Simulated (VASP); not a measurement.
**Cs2SnI6: the band gap up a ladder of functionals**

Which functional reproduces the measured band gap of Cs2SnI6, and what does it cost? The levels: LDA, PBEsol, PBE, TB-mBJ, AM05, HSE06, PBE + SOC and TB-mBJ + SOC. LASPH is on for some levels and off for others; the table marks which. The start is a cell from a database of measured crystal structures.

Main program and level: VASP 6.6.1; LDA; plane waves and PAW (Cs_sv, Sn_d, I), in the first sound run; inputs show where later runs differ.

**Measured values to reproduce.**

“Changes in charge density vs changes in formal oxidation states: The case of Sn halide perovskites and their ordered vacancy analogues” (2017, arxiv:1705.01565) reports for Cs2SnI6, cubic vacancy-ordered perovskite, by optical absorption (precipitated from aqueous HI): band gap (optical absorption gap, lower end of the halide series) 1.3 eV [optical absorption gap quoted as the end of a range over the halide series].

This is a report of a sequence of runs, with most program output left out.

### Step 1. Set-up

Symmetry: Fm-3m, No. 225, cubic system. The conventional cell has a = 11.628 Å, b = 11.628 Å, c = 11.628 Å, α = 90.00°, β = 90.00°, γ = 90.00°. Nearest to Cs lie 12 I at 4.11 Å. Nearest to Sn lie 6 I at 2.85 Å. Nearest to I lie 1 Sn at 2.85 Å and 4 Cs at 4.11 Å. Farther neighbours and most contacts between anions are not listed.

Coordinates:

```xyz
9
Lattice="0.0000 5.8138 5.8138 5.8138 0.0000 5.8138 5.8138 5.8138 0.0000" Properties=species:S:1:pos:R:3 pbc="T T T"
Cs    2.9069    2.9069    2.9069
Cs    8.7207    8.7207    8.7207
Sn    0.0000    0.0000    0.0000
I     2.8529    5.8138    5.8138
I     5.8138    2.8529    5.8138
I     8.7747    5.8138    5.8138
I     5.8138    8.7747    5.8138
I     5.8138    5.8138    2.8529
I     5.8138    5.8138    8.7747
```

### Step 2. Bands with LDA, k 2×2×2

Levels along the symmetry lines show where the bands peak and cross; KPOINTS_OPT computes them in the converged potential. LDA, the lowest rung, knows the local density alone.

The input, INCAR:

```
SYSTEM = Cs2SnI6
PREC = Accurate
ENCUT = 400
EDIFF = 1E-06
NELM = 100
ISMEAR = 0
SIGMA = 0.02
LREAL = .FALSE.
ALGO = Normal
GGA = CA
NBANDS = 59
LORBIT = 11
LWAVE = .FALSE.
LCHARG = .FALSE.
NCORE = 8
```

The input, POSCAR:

```
Cs2SnI6
1.0
    0.0000000000      5.8138000000      5.8138000000
    5.8138000000      0.0000000000      5.8138000000
    5.8138000000      5.8138000000      0.0000000000
Cs Sn I
2 1 6
Direct
    0.2500000000      0.2500000000      0.2500000000
    0.7500000000      0.7500000000      0.7500000000
    0.0000000000      0.0000000000      0.0000000000
    0.7546400000      0.2453600000      0.2453600000
    0.2453600000      0.7546400000      0.2453600000
    0.2453600000      0.7546400000      0.7546400000
    0.7546400000      0.2453600000      0.7546400000
    0.2453600000      0.2453600000      0.7546400000
    0.7546400000      0.7546400000      0.2453600000
```

The input, KPOINTS:

```
Automatic mesh
0
Gamma
2 2 2
0 0 0
```

The input, KPOINTS_OPT:

```
Line mode
12
Line-mode
Reciprocal
  0.00000000   0.00000000   0.00000000 GAMMA
  0.50000000   0.00000000   0.50000000 X

  0.50000000   0.00000000   0.50000000 X
  0.50000000   0.25000000   0.75000000 W

  0.50000000   0.25000000   0.75000000 W
  0.37500000   0.37500000   0.75000000 K

  0.37500000   0.37500000   0.75000000 K
  0.00000000   0.00000000   0.00000000 GAMMA

  0.00000000   0.00000000   0.00000000 GAMMA
  0.50000000   0.50000000   0.50000000 L

  0.50000000   0.50000000   0.50000000 L
  0.62500000   0.25000000   0.62500000 U

  0.62500000   0.25000000   0.62500000 U
  0.50000000   0.25000000   0.75000000 W

  0.50000000   0.25000000   0.75000000 W
  0.50000000   0.50000000   0.50000000 L

  0.50000000   0.50000000   0.50000000 L
  0.37500000   0.37500000   0.75000000 K

  0.62500000   0.25000000   0.62500000 U
  0.50000000   0.00000000   0.50000000 X
```

The projector-augmented-wave data sets are Cs_sv, Sn_d and I (PBE family, release 64).

The run is started by

```sh
mpirun -np 8 vasp_std
```

Run time: 74 s. Hardware: 8 MPI ranks of Intel Xeon 6975P-C (Granite Rapids), shared host; peak memory 1.3 GiB.

The k-mesh is coarse for a metal. Spin-orbit coupling is off here; with elements this heavy it splits and shifts levels by tenths of an eV or more. The PAW data sets were made with PBE, though LDA sets exist; this is a small mismatch.

This step gave:

* SCF cycles: 14
* electrons: 74
* bands: 59
* irreducible k-points: 3
* symmetry operations: 48
* free energy (TOTEN): -26.74 eV
* energy at zero smearing: -26.74 eV
* Fermi energy: 1.715 eV
* pressure: -0.5846 GPa
* metallic: yes

Electronic bands along the path, in eV, zero at the Fermi level; # counts the bands kept:

| point | #21 | #22 | #23 | #24 | #25 | #26 | #27 | #28 |
| --- | --- | --- | --- | --- | --- | --- | --- | --- |
| Γ | -0.50 | -0.01 | -0.01 | -0.01 | 0.00 | 3.77 | 3.87 | 3.87 |
| 0.45 of the way | -0.62 | -0.39 | -0.39 | -0.03 | 0.69 | 4.15 | 4.15 | 4.26 |
| X | -0.75 | -0.75 | -0.64 | -0.05 | 1.39 | 4.41 | 4.41 | 4.55 |
| 0.45 of the way | -0.81 | -0.77 | -0.64 | -0.13 | 1.39 | 4.40 | 4.46 | 4.58 |
| W | -0.79 | -0.64 | -0.42 | -0.42 | 1.39 | 4.37 | 4.57 | 4.57 |
| 0.45 of the way | -0.76 | -0.64 | -0.58 | -0.28 | 1.37 | 4.24 | 4.59 | 4.68 |
| K | -0.74 | -0.71 | -0.63 | -0.19 | 1.35 | 4.12 | 4.59 | 4.78 |
| 0.55 of the way | -0.46 | -0.31 | -0.27 | -0.17 | 0.69 | 3.82 | 4.21 | 4.47 |
| Γ | -0.50 | -0.01 | -0.01 | -0.01 | 0.00 | 3.77 | 3.87 | 3.87 |
| 0.45 of the way | -0.47 | -0.19 | -0.19 | -0.13 | 0.52 | 3.67 | 4.25 | 4.37 |
| L | -0.50 | -0.40 | -0.31 | -0.31 | 1.02 | 3.31 | 4.93 | 4.94 |
| 0.45 of the way | -0.58 | -0.51 | -0.46 | -0.29 | 1.15 | 3.59 | 4.85 | 4.99 |
| U | -0.74 | -0.71 | -0.63 | -0.19 | 1.35 | 4.12 | 4.59 | 4.78 |
| 0.45 of the way | -0.75 | -0.64 | -0.61 | -0.25 | 1.37 | 4.21 | 4.59 | 4.70 |
| W | -0.79 | -0.64 | -0.42 | -0.42 | 1.39 | 4.37 | 4.57 | 4.57 |
| 0.45 of the way | -0.65 | -0.64 | -0.39 | -0.35 | 1.24 | 3.80 | 4.76 | 4.91 |
| L | -0.50 | -0.40 | -0.31 | -0.31 | 1.02 | 3.31 | 4.93 | 4.94 |
| 0.45 of the way | -0.58 | -0.51 | -0.46 | -0.29 | 1.15 | 3.59 | 4.85 | 4.99 |
| K | -0.74 | -0.71 | -0.63 | -0.19 | 1.35 | 4.12 | 4.59 | 4.78 |
| jump to U | -0.74 | -0.71 | -0.63 | -0.19 | 1.35 | 4.12 | 4.59 | 4.78 |
| 0.45 of the way | -0.82 | -0.74 | -0.64 | -0.10 | 1.38 | 4.31 | 4.54 | 4.57 |
| X | -0.75 | -0.75 | -0.64 | -0.05 | 1.39 | 4.41 | 4.41 | 4.55 |

Of the projections kept (Cs, Sn, I), the largest for each band there; the rest of the weight can lie on other orbitals:

| point | #21 | #22 | #23 | #24 | #25 | #26 | #27 | #28 |
| --- | --- | --- | --- | --- | --- | --- | --- | --- |
| Γ | I 0.93 | I 1.00 | I 1.00 | I 1.00 | I 0.58 | I 0.66 | Sn 0.50 | Sn 0.50 |
| X | I 0.96 | I 0.96 | I 0.94 | I 1.00 | I 0.66 | Sn 0.56 | Sn 0.56 | Sn 0.54 |
| W | I 0.94 | I 0.96 | I 0.99 | I 0.99 | I 0.66 | Sn 0.54 | Sn 0.56 | Sn 0.56 |
| K | I 0.95 | I 0.99 | I 0.97 | I 0.99 | I 0.65 | Sn 0.57 | Sn 0.56 | Sn 0.54 |
| Γ | I 0.93 | I 1.00 | I 1.00 | I 1.00 | I 0.58 | I 0.66 | Sn 0.51 | Sn 0.50 |
| L | I 0.97 | I 1.00 | I 0.97 | I 0.97 | I 0.64 | Sn 0.64 | I 0.56 | I 0.52 |

Force by atom:

| atom | x (eV/Å) | y (eV/Å) | z (eV/Å) | size |
| --- | --- | --- | --- | --- |
| Cs1 | 0.000 | 0.000 | 0.000 | 0.000 |
| Cs2 | 0.000 | 0.000 | 0.000 | 0.000 |
| Sn3 | 0.000 | 0.000 | 0.000 | 0.000 |
| I4 | 0.113 | 0.000 | 0.000 | 0.113 |
| I5 | 0.000 | 0.113 | 0.000 | 0.113 |
| I6 | -0.113 | 0.000 | 0.000 | 0.113 |
| I7 | 0.000 | -0.113 | 0.000 | 0.113 |
| I8 | 0.000 | 0.000 | 0.113 | 0.113 |
| I9 | 0.000 | 0.000 | -0.113 | 0.113 |

At the points sampled the bands stay 0.01 eV apart, which the smearing bridges, so the run fills both edges in part.

### Step 3. Bands with PBEsol, k 2×2×2

This step: PBEsol; plane waves and PAW (Cs_sv, Sn_d, I) (VASP 6.6.1).

PBEsol restores the gradient expansion of exchange and is tuned for the cells of solids.

Changes to INCAR since step 2:

```diff
@@ -9,3 +9,3 @@
 ALGO = Normal
-GGA = CA
+GGA = PS
 NBANDS = 59
```

POSCAR is that of step 2.

KPOINTS is that of step 2.

KPOINTS_OPT is that of step 2.

The run is started by

```sh
mpirun -np 8 vasp_std
```

The job ended after 74 s (8 MPI ranks; peak memory 1.4 GiB).

The PAW data sets were made with PBE, which is usual practice but a small mismatch for other functionals.

Numbers from this step:

| Quantity | Value |
| --- | --- |
| SCF cycles | 15 |
| free energy (TOTEN) | -24.66 eV |
| energy at zero smearing | -24.66 eV |
| Fermi energy | 1.889 eV |
| pressure | 0.3350 GPa |
| metallic | no |
| least gap on mesh and path | 0.06460 eV |
| least direct gap on mesh and path | 0.06460 eV |
| valence top at k | 0, 0, 0 |
| conduction bottom at k | 0, 0, 0 |
| least direct gap at k | 0, 0, 0 |

Electronic bands along the path, in eV, zero at the valence-band top; v1 is the highest filled band, c1 the lowest empty one:

| point | v4 | v3 | v2 | v1 | c1 | c2 | c3 | c4 |
| --- | --- | --- | --- | --- | --- | --- | --- | --- |
| Γ | -0.49 | 0.00 | 0.00 | 0.00 | 0.06 | 3.92 | 3.92 | 3.92 |
| 0.45 of the way | -0.61 | -0.37 | -0.37 | -0.01 | 0.73 | 4.20 | 4.20 | 4.33 |
| X | -0.73 | -0.73 | -0.65 | -0.03 | 1.42 | 4.46 | 4.46 | 4.62 |
| 0.45 of the way | -0.79 | -0.75 | -0.65 | -0.11 | 1.42 | 4.44 | 4.51 | 4.64 |
| W | -0.77 | -0.64 | -0.40 | -0.40 | 1.42 | 4.42 | 4.62 | 4.62 |
| 0.45 of the way | -0.75 | -0.64 | -0.56 | -0.26 | 1.41 | 4.29 | 4.65 | 4.72 |
| K | -0.73 | -0.69 | -0.62 | -0.18 | 1.39 | 4.18 | 4.65 | 4.81 |
| 0.55 of the way | -0.44 | -0.29 | -0.25 | -0.15 | 0.74 | 3.87 | 4.25 | 4.64 |
| Γ | -0.49 | 0.00 | 0.00 | 0.00 | 0.06 | 3.92 | 3.92 | 3.92 |
| 0.45 of the way | -0.47 | -0.17 | -0.17 | -0.12 | 0.57 | 3.73 | 4.41 | 4.41 |
| L | -0.48 | -0.39 | -0.30 | -0.30 | 1.07 | 3.37 | 5.07 | 5.07 |
| 0.45 of the way | -0.56 | -0.50 | -0.44 | -0.28 | 1.19 | 3.65 | 4.90 | 5.03 |
| U | -0.73 | -0.69 | -0.62 | -0.18 | 1.39 | 4.18 | 4.65 | 4.81 |
| 0.45 of the way | -0.74 | -0.63 | -0.59 | -0.24 | 1.41 | 4.26 | 4.65 | 4.75 |
| W | -0.77 | -0.64 | -0.40 | -0.40 | 1.42 | 4.42 | 4.62 | 4.62 |
| 0.45 of the way | -0.64 | -0.63 | -0.37 | -0.34 | 1.28 | 3.86 | 4.81 | 4.95 |
| L | -0.48 | -0.39 | -0.30 | -0.30 | 1.07 | 3.37 | 5.07 | 5.07 |
| 0.45 of the way | -0.56 | -0.50 | -0.44 | -0.28 | 1.19 | 3.65 | 4.90 | 5.03 |
| K | -0.73 | -0.69 | -0.62 | -0.18 | 1.39 | 4.18 | 4.65 | 4.81 |
| jump to U | -0.73 | -0.69 | -0.62 | -0.18 | 1.39 | 4.18 | 4.65 | 4.81 |
| 0.45 of the way | -0.80 | -0.73 | -0.64 | -0.09 | 1.42 | 4.36 | 4.58 | 4.64 |
| X | -0.73 | -0.73 | -0.65 | -0.03 | 1.42 | 4.46 | 4.46 | 4.62 |

Of the projections kept (Cs, Sn, I), the largest for each band there; the rest of the weight can lie on other orbitals:

| point | v4 | v3 | v2 | v1 | c1 | c2 | c3 | c4 |
| --- | --- | --- | --- | --- | --- | --- | --- | --- |
| Γ | I 0.93 | I 1.00 | I 1.00 | I 1.00 | I 0.57 | Sn 0.51 | Sn 0.51 | Sn 0.51 |
| X | I 0.96 | I 0.96 | I 0.94 | I 1.00 | I 0.65 | Sn 0.56 | Sn 0.56 | Sn 0.55 |
| W | I 0.95 | I 0.96 | I 0.99 | I 0.99 | I 0.65 | Sn 0.54 | Sn 0.56 | Sn 0.56 |
| K | I 0.95 | I 0.99 | I 0.97 | I 0.99 | I 0.65 | Sn 0.56 | Sn 0.56 | Sn 0.54 |
| Γ | I 0.93 | I 1.00 | I 1.00 | I 1.00 | I 0.57 | Sn 0.51 | Sn 0.51 | Sn 0.51 |
| L | I 0.97 | I 1.00 | I 0.97 | I 0.97 | I 0.63 | Sn 0.64 | Sn 0.51 | Sn 0.51 |

The gap is 0.06 eV, direct at Γ. LDA gave none; the cost is about the same.

### Step 4. Bands with PBE, k 2×2×2

This step: PBE; plane waves and PAW (Cs_sv, Sn_d, I) (VASP 6.6.1).

PBE, the usual starting point, adds the gradient of the density.

Changes to INCAR since step 3:

```diff
@@ -9,3 +9,3 @@
 ALGO = Normal
-GGA = PS
+GGA = PE
 NBANDS = 59
```

POSCAR is that of step 3.

KPOINTS is that of step 3.

KPOINTS_OPT is that of step 3.

The run is started by

```sh
mpirun -np 8 vasp_std
```

Run time: 73 s. Hardware: 8 MPI ranks; peak memory 1.4 GiB.

Electronic bands along the path, in eV, zero at the valence-band top; v1 is the highest filled band, c1 the lowest empty one:

| point | v4 | v3 | v2 | v1 | c1 | c2 | c3 | c4 |
| --- | --- | --- | --- | --- | --- | --- | --- | --- |
| Γ | -0.48 | 0.00 | 0.00 | 0.00 | 0.14 | 4.02 | 4.02 | 4.02 |
| 0.45 of the way | -0.60 | -0.36 | -0.36 | -0.01 | 0.79 | 4.29 | 4.29 | 4.41 |
| X | -0.72 | -0.72 | -0.64 | -0.03 | 1.47 | 4.54 | 4.54 | 4.70 |
| 0.45 of the way | -0.77 | -0.74 | -0.63 | -0.11 | 1.47 | 4.52 | 4.58 | 4.72 |
| W | -0.76 | -0.63 | -0.39 | -0.39 | 1.47 | 4.50 | 4.70 | 4.70 |
| 0.45 of the way | -0.73 | -0.62 | -0.54 | -0.25 | 1.45 | 4.37 | 4.72 | 4.79 |
| K | -0.71 | -0.68 | -0.61 | -0.18 | 1.44 | 4.26 | 4.72 | 4.88 |
| 0.55 of the way | -0.44 | -0.28 | -0.25 | -0.15 | 0.80 | 3.96 | 4.34 | 4.79 |
| Γ | -0.48 | 0.00 | 0.00 | 0.00 | 0.14 | 4.02 | 4.02 | 4.02 |
| 0.45 of the way | -0.46 | -0.17 | -0.17 | -0.12 | 0.63 | 3.83 | 4.49 | 4.49 |
| L | -0.47 | -0.38 | -0.29 | -0.29 | 1.12 | 3.48 | 5.13 | 5.13 |
| 0.45 of the way | -0.55 | -0.49 | -0.44 | -0.27 | 1.24 | 3.74 | 4.97 | 5.09 |
| U | -0.71 | -0.68 | -0.61 | -0.18 | 1.44 | 4.26 | 4.72 | 4.88 |
| 0.45 of the way | -0.73 | -0.62 | -0.57 | -0.23 | 1.45 | 4.34 | 4.72 | 4.82 |
| W | -0.76 | -0.63 | -0.39 | -0.39 | 1.47 | 4.50 | 4.70 | 4.70 |
| 0.45 of the way | -0.62 | -0.62 | -0.37 | -0.33 | 1.32 | 3.95 | 4.88 | 5.02 |
| L | -0.47 | -0.38 | -0.29 | -0.29 | 1.12 | 3.48 | 5.13 | 5.13 |
| 0.45 of the way | -0.55 | -0.49 | -0.44 | -0.27 | 1.24 | 3.74 | 4.97 | 5.09 |
| K | -0.71 | -0.68 | -0.61 | -0.18 | 1.44 | 4.26 | 4.72 | 4.88 |
| jump to U | -0.71 | -0.68 | -0.61 | -0.18 | 1.44 | 4.26 | 4.72 | 4.88 |
| 0.45 of the way | -0.78 | -0.71 | -0.63 | -0.08 | 1.47 | 4.44 | 4.66 | 4.72 |
| X | -0.72 | -0.72 | -0.64 | -0.03 | 1.47 | 4.54 | 4.54 | 4.70 |

Of the projections kept (Cs, Sn, I), the largest for each band there; the rest of the weight can lie on other orbitals:

| point | v4 | v3 | v2 | v1 | c1 | c2 | c3 | c4 |
| --- | --- | --- | --- | --- | --- | --- | --- | --- |
| Γ | I 0.93 | I 1.00 | I 1.00 | I 1.00 | I 0.57 | Sn 0.51 | Sn 0.51 | Sn 0.51 |
| X | I 0.96 | I 0.96 | I 0.94 | I 1.00 | I 0.65 | Sn 0.56 | Sn 0.56 | Sn 0.55 |
| W | I 0.95 | I 0.96 | I 0.99 | I 0.99 | I 0.65 | Sn 0.54 | Sn 0.56 | Sn 0.56 |
| K | I 0.95 | I 0.99 | I 0.97 | I 0.99 | I 0.65 | Sn 0.57 | Sn 0.56 | Sn 0.54 |
| Γ | I 0.93 | I 1.00 | I 1.00 | I 1.00 | I 0.57 | Sn 0.51 | Sn 0.51 | Sn 0.51 |
| L | I 0.97 | I 1.00 | I 0.98 | I 0.98 | I 0.63 | Sn 0.64 | Sn 0.51 | Sn 0.51 |

The gap is 0.14 eV, direct at Γ. LDA gave none; the cost is about the same.

### Step 5. Bands with TB-mBJ, k 2×2×2

This step: TB-mBJ; plane waves and PAW (Cs_sv, Sn_d, I) (VASP 6.6.1).

TB-mBJ is a local potential fitted to gaps: it costs far less than a hybrid but gives no energy.

Changes to INCAR since step 4:

```diff
@@ -4,3 +4,3 @@
 EDIFF = 1E-06
-NELM = 100
+NELM = 150
 ISMEAR = 0
@@ -9,3 +9,4 @@
 ALGO = Normal
-GGA = PE
+METAGGA = MBJ
+LASPH = .TRUE.
 NBANDS = 59
```

POSCAR is that of step 4.

KPOINTS is that of step 4.

KPOINTS_OPT is that of step 4.

The run is started by

```sh
mpirun -np 8 vasp_std
```

It took 1.8 min on 8 MPI ranks; peak memory 1.6 GiB.

This functional is a potential without an energy, so its energies, forces and stress mean nothing and are not read.

The electronic bands at the labelled points (eV, zero at the valence-band top; v1 is the highest filled band, c1 the lowest empty one):

| point | v4 | v3 | v2 | v1 | c1 | c2 | c3 | c4 |
| --- | --- | --- | --- | --- | --- | --- | --- | --- |
| Γ | -0.44 | 0.00 | 0.00 | 0.00 | 0.82 | 4.77 | 4.77 | 4.77 |
| 0.45 of the way | -0.54 | -0.30 | -0.30 | -0.01 | 1.34 | 4.99 | 4.99 | 5.12 |
| X | -0.64 | -0.64 | -0.60 | -0.02 | 1.93 | 5.21 | 5.21 | 5.45 |
| 0.45 of the way | -0.67 | -0.66 | -0.58 | -0.09 | 1.93 | 5.20 | 5.26 | 5.44 |
| W | -0.68 | -0.57 | -0.33 | -0.33 | 1.93 | 5.20 | 5.37 | 5.37 |
| 0.45 of the way | -0.66 | -0.57 | -0.47 | -0.22 | 1.92 | 5.09 | 5.41 | 5.44 |
| K | -0.64 | -0.59 | -0.55 | -0.15 | 1.90 | 4.99 | 5.42 | 5.50 |
| 0.55 of the way | -0.40 | -0.23 | -0.22 | -0.13 | 1.35 | 4.72 | 5.03 | 5.42 |
| Γ | -0.44 | 0.00 | 0.00 | 0.00 | 0.82 | 4.77 | 4.77 | 4.77 |
| 0.45 of the way | -0.42 | -0.14 | -0.14 | -0.10 | 1.21 | 4.61 | 5.16 | 5.16 |
| L | -0.42 | -0.34 | -0.26 | -0.26 | 1.64 | 4.33 | 5.71 | 5.71 |
| 0.45 of the way | -0.49 | -0.42 | -0.38 | -0.24 | 1.74 | 4.55 | 5.59 | 5.67 |
| U | -0.64 | -0.59 | -0.55 | -0.15 | 1.90 | 4.99 | 5.42 | 5.50 |
| 0.45 of the way | -0.65 | -0.56 | -0.49 | -0.20 | 1.91 | 5.06 | 5.41 | 5.46 |
| W | -0.68 | -0.57 | -0.33 | -0.33 | 1.93 | 5.20 | 5.37 | 5.37 |
| 0.45 of the way | -0.55 | -0.55 | -0.32 | -0.29 | 1.81 | 4.73 | 5.51 | 5.62 |
| L | -0.42 | -0.34 | -0.26 | -0.26 | 1.64 | 4.33 | 5.71 | 5.71 |
| 0.45 of the way | -0.49 | -0.42 | -0.38 | -0.24 | 1.74 | 4.55 | 5.59 | 5.67 |
| K | -0.64 | -0.59 | -0.55 | -0.15 | 1.90 | 4.99 | 5.42 | 5.50 |
| jump to U | -0.64 | -0.59 | -0.55 | -0.15 | 1.90 | 4.99 | 5.42 | 5.50 |
| 0.45 of the way | -0.70 | -0.64 | -0.58 | -0.07 | 1.93 | 5.14 | 5.31 | 5.44 |
| X | -0.64 | -0.64 | -0.60 | -0.02 | 1.93 | 5.21 | 5.21 | 5.45 |

Of the projections kept (Cs, Sn, I), the largest for each band there; the rest of the weight can lie on other orbitals:

| point | v4 | v3 | v2 | v1 | c1 | c2 | c3 | c4 |
| --- | --- | --- | --- | --- | --- | --- | --- | --- |
| Γ | I 0.95 | I 1.00 | I 1.00 | I 1.00 | I 0.60 | Sn 0.52 | Sn 0.52 | Sn 0.52 |
| X | I 0.97 | I 0.97 | I 0.94 | I 1.00 | I 0.66 | Sn 0.55 | Sn 0.55 | Sn 0.55 |
| W | I 0.96 | I 0.96 | I 0.99 | I 0.99 | I 0.66 | Sn 0.54 | Sn 0.55 | Sn 0.55 |
| K | I 0.96 | I 0.99 | I 0.97 | I 0.99 | I 0.66 | Sn 0.56 | Sn 0.55 | Sn 0.54 |
| Γ | I 0.95 | I 1.00 | I 1.00 | I 1.00 | I 0.60 | Sn 0.52 | Sn 0.52 | Sn 0.52 |
| L | I 0.97 | I 1.00 | I 0.98 | I 0.98 | I 0.64 | Sn 0.61 | Sn 0.52 | Sn 0.52 |

The gap is 0.82 eV, direct at Γ. LDA gave none; this run took 1.4 times the core time.

(Part 1 of 2 ends here.)

[Lines on the potential files, build, host, timing and source positions are cut from VASP's logs without a mark.]

[Logs are printed without paths, hosts, clocks, repeated set-up lines and the standing remarks that a program may print on its own settings, such as how far it seeks lower states.]

[Hosts, paths, dates, database ids (printed as entryN), source tags and the programs' standing remarks are cut or masked in the printed files.]

[A measured line is paired with the nearest computed mode of its activity, which favours agreement.]

[In band tables of VASP the shares of atoms and orbitals are scaled to a sum of 1 inside the atoms' spheres.]
